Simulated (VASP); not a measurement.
# ZnNi (P4/mmm) in VASP: notebook, part 2 of 2

VASP 6.6.1. Earlier steps stand in the parts before.

## 5. Single point, r2SCAN (12.72 Å³/atom)

This run uses another cell than the first one, of 12.72 Å³/atom.

POSCAR

```
ZnNi
1.0
    2.7796319586      0.0000000000      0.0000000000
    0.0000000000      2.7796319586      0.0000000000
    0.0000000000      0.0000000000      3.2916854062
Zn Ni
1 1
Direct
    0.5000000000      0.5000000000      0.5000000000
    0.0000000000      0.0000000000      0.0000000000
```

INCAR.step1

```
SYSTEM = ZnNi
ALGO = Normal ; EDIFF = 1E-5
ENCUT = 760 ; GGA = PE
GGA_COMPAT = .FALSE. ; ISMEAR = 0
LASPH = .TRUE. ; LCHARG = .FALSE.
LREAL = .FALSE. ; LWAVE = .TRUE.
NBANDS = 22 ; NELM = 120
PREC = Accurate ; SIGMA = 0.1
```

INCAR.step2

```
SYSTEM = ZnNi
ALGO = Normal ; EDIFF = 1E-6
ENCUT = 760 ; GGA_COMPAT = .FALSE.
ISIF = 2 ; ISMEAR = 0
ISTART = 1 ; LASPH = .TRUE.
LCHARG = .FALSE. ; LMIXTAU = .TRUE.
LREAL = .FALSE. ; LWAVE = .FALSE.
METAGGA = R2SCAN ; NBANDS = 22
NELM = 120 ; PREC = Accurate
SIGMA = 0.1
```

KPOINTS

```
k-points
0
G
  16 16 14
  0 0 0
```

Potentials or basis: VASP PAW PBE potentials, release 64 (Zn, Ni_sv_GW).

The run is started by

```console
cat potpaw_PBE.64/Zn/POTCAR potpaw_PBE.64/Ni_sv_GW/POTCAR > POTCAR
cp INCAR.step1 INCAR
mpirun -np 1 vasp_std > vasp.out
cp INCAR.step2 INCAR
mpirun -np 1 vasp_std > vasp.out
```

OUTCAR:

```text
SYSTEM = ZnNi
   EDIFF = 1E-6
   ENCUT = 760
   ISIF = 2
   ISMEAR = 0
   ISTART = 1
   LASPH = .TRUE.
   LREAL = .FALSE.
   METAGGA = R2SCAN
   NELM = 120
   PREC = Accurate

 ion  position               nearest neighbor table
   1  0.500  0.500  0.500-   2 2.56   2 2.56   2 2.56   2 2.56   2 2.56   2 2.56   2 2.56   2 2.56

   2  0.000  0.000  0.000-   1 2.56   1 2.56   1 2.56   1 2.56   1 2.56   1 2.56   1 2.56   1 2.56

  LATTYP: Found a simple tetragonal cell.
 ALAT       =     2.7796319586
 C/A-ratio  =     1.1842162758

  Lattice vectors:

 A1 = (   2.7796319586,   0.0000000000,   0.0000000000)
 A2 = (   0.0000000000,   2.7796319586,   0.0000000000)
 A3 = (   0.0000000000,   0.0000000000,   3.2916854062)

Analysis of symmetry for initial positions (statically):
=====================================================================
 Subroutine PRICEL returns:
 Original cell was already a primitive cell.

 Routine SETGRP: Setting up the symmetry group for a
 simple tetragonal supercell.

[... 162 lines left out ...]
  ---------------------------------------------------
  free energy    TOTEN  =       -22.19722498 eV

  energy without entropy =      -22.19417228  energy(sigma->0) =      -22.19569863

 E-fermi :   4.6699     XC(G=0): -13.8348

 val. band max:        4.6572620031   @ k =   0.5000   0.0625   0.3571
 cond. band min:       4.6710699514   @ k =   0.3125   0.1250   0.4286
 fundamental gap:      0.0138079483
 Fermi energy:         4.6699211025

 k-point     1 :       0.0000    0.0000    0.0000
  band No.  band energies     occupation
      1    -101.7170      2.00000
      2     -60.6634      2.00000
      3     -60.6337      2.00000
      4     -60.6337      2.00000
      5      -5.3741      2.00000
      6      -3.0914      2.00000
[... 589 lines left out ...]
     21      17.8564      0.00000
     22      18.3337      0.00000

 [... further k-points ...]

------------------------ aborting loop because EDIFF is reached ----------------------------------------

  FORCE on cell =-STRESS in cart. coord.  units (eV):
  Direction    XX          YY          ZZ          XY          YZ          ZX
  --------------------------------------------------------------------------------------
  -------------------------------------------------------------------------------------
  Total       -2.0122207     -2.0122207     -1.9922821      0.0000000      0.0000000      0.0000000
  in kB     -126.7632246   -126.7632246   -125.5071599      0.0000000      0.0000000      0.0000000
  external PRESSURE =    -126.3445364 kB  Pullay stress =       0.0000000 kB

 VOLUME and BASIS-vectors are now :
 -----------------------------------------------------------------------------
  energy-cutoff  :      760.00
  volume of cell :       25.43
      direct lattice vectors                 reciprocal lattice vectors
     2.779631959  0.000000000  0.000000000     0.359759858  0.000000000  0.000000000
     0.000000000  2.779631959  0.000000000     0.000000000  0.359759858  0.000000000
     0.000000000  0.000000000  3.291685406     0.000000000  0.000000000  0.303795739

 POSITION                                       TOTAL-FORCE (eV/Angst)
 -----------------------------------------------------------------------------------
      1.38982      1.38982      1.64584         0.000000      0.000000      0.000000
      0.00000      0.00000      0.00000         0.000000      0.000000      0.000000
 -----------------------------------------------------------------------------------
    total drift:                               -0.000000      0.000000      0.000000

  FREE ENERGIE OF THE ION-ELECTRON SYSTEM (eV)
  ---------------------------------------------------
  free  energy   TOTEN  =       -22.1972249847 eV

  energy  without entropy=      -22.1941722752  energy(sigma->0) =      -22.19569863
```

OUTCAR.step1:

```text
SYSTEM = ZnNi
   EDIFF = 1E-5
   ENCUT = 760
   GGA = PE
   ISMEAR = 0
   LASPH = .TRUE.
   LREAL = .FALSE.
[... 823 lines left out ...]
      1.38982      1.38982      1.64584         0.000000      0.000000      0.000000
      0.00000      0.00000      0.00000         0.000000      0.000000      0.000000
 -----------------------------------------------------------------------------------
    total drift:                               -0.000000      0.000000      0.000000

  FREE ENERGIE OF THE ION-ELECTRON SYSTEM (eV)
  ---------------------------------------------------
  free  energy   TOTEN  =        -7.9998970645 eV

  energy  without entropy=       -7.9966385276  energy(sigma->0) =       -7.99826780
```

OSZICAR.step1:

```text
N       E                     dE             d eps       ncg     rms          rms(c)
DAV:   1     0.314383382657E+03    0.31438E+03   -0.19156E+04 22082   0.513E+03
DAV:   2     0.917215562429E+01   -0.30521E+03   -0.29141E+03 24244   0.955E+02
DAV:   3    -0.114699714832E+02   -0.20642E+02   -0.20489E+02 25350   0.284E+02
DAV:   4    -0.118939570303E+02   -0.42399E+00   -0.42389E+00 22584   0.226E+01
DAV:   5    -0.119077726385E+02   -0.13816E-01   -0.13815E-01 20200   0.360E+00    0.207E+01
DAV:   6    -0.189516498553E+02   -0.70439E+01   -0.12571E+02 21000   0.534E+02    0.259E+01
DAV:   7    -0.781811642501E+01    0.11134E+02   -0.28040E+01 21348   0.467E+02    0.301E+00
DAV:   8    -0.803309790055E+01   -0.21498E+00   -0.34599E+00 26252   0.420E+01    0.228E+00
DAV:   9    -0.800054430044E+01    0.32554E-01   -0.15383E-01 26400   0.142E+01    0.426E-01
DAV:  10    -0.800076287287E+01   -0.21857E-03   -0.64550E-03 27582   0.274E+00    0.291E-01
DAV:  11    -0.799995751422E+01    0.80536E-03   -0.69405E-03 26000   0.320E+00    0.853E-02
DAV:  12    -0.799989645541E+01    0.61059E-04   -0.41313E-04 24734   0.829E-01    0.856E-03
DAV:  13    -0.799989706450E+01   -0.60909E-06   -0.67103E-06  9670   0.105E-01
   1 F= -.79998971E+01 E0= -.79982678E+01  d E =-.325854E-02
```

Wall time 11 min (1 thread of Intel Xeon 6975P-C (Granite Rapids), shared host); peak memory 0.53 GiB.

What came out:

```
Free energy            : -22.1972 eV
Pressure               : -12.6 GPa
Band gap on the k mesh : zero (bands 15 and 16 overlap by 5.94 eV)
```

Caveat: the cell stands under tension; the PAW data sets were made with another functional, which shifts forces and pressure a little. Spin polarisation is off, so any magnetic state and its effect on volume and gap are missing.

## 6. Overview

| potentials or basis | cell | cutoff (eV) | gap on the mesh (eV) | pressure (GPa) |
| --- | --- | --- | --- | --- |
| VASP PAW PBE potentials, release 64 (Zn, Ni) | a = 2.719, b = 2.719, c = 3.220 Å, 2 atoms | 520 | none | -3.7 |
| VASP PAW PBE potentials, release 64 (Zn, Ni) | a = 2.746, b = 2.746, c = 3.251 Å, 2 atoms | 520 | none | -7.9 |
| VASP PAW PBE potentials, release 64 (Zn, Ni_sv_GW) | a = 2.746, b = 2.746, c = 3.251 Å, 2 atoms | 760 | none | -8.3 |
| VASP PAW PBE potentials, release 64 (Zn, Ni_sv_GW) | a = 2.780, b = 2.780, c = 3.292 Å, 2 atoms | 760 | none | -12.6 |

Alike in all rows: task single point; level r2SCAN; no spin polarisation; k mesh 16 × 16 × 14; smearing gaussian 0.1 eV.

Caveats: the cell stands under tension; the PAW data sets were made with another functional, which shifts forces and pressure a little.

Absolute energies hang on the potentials; compare differences alone.
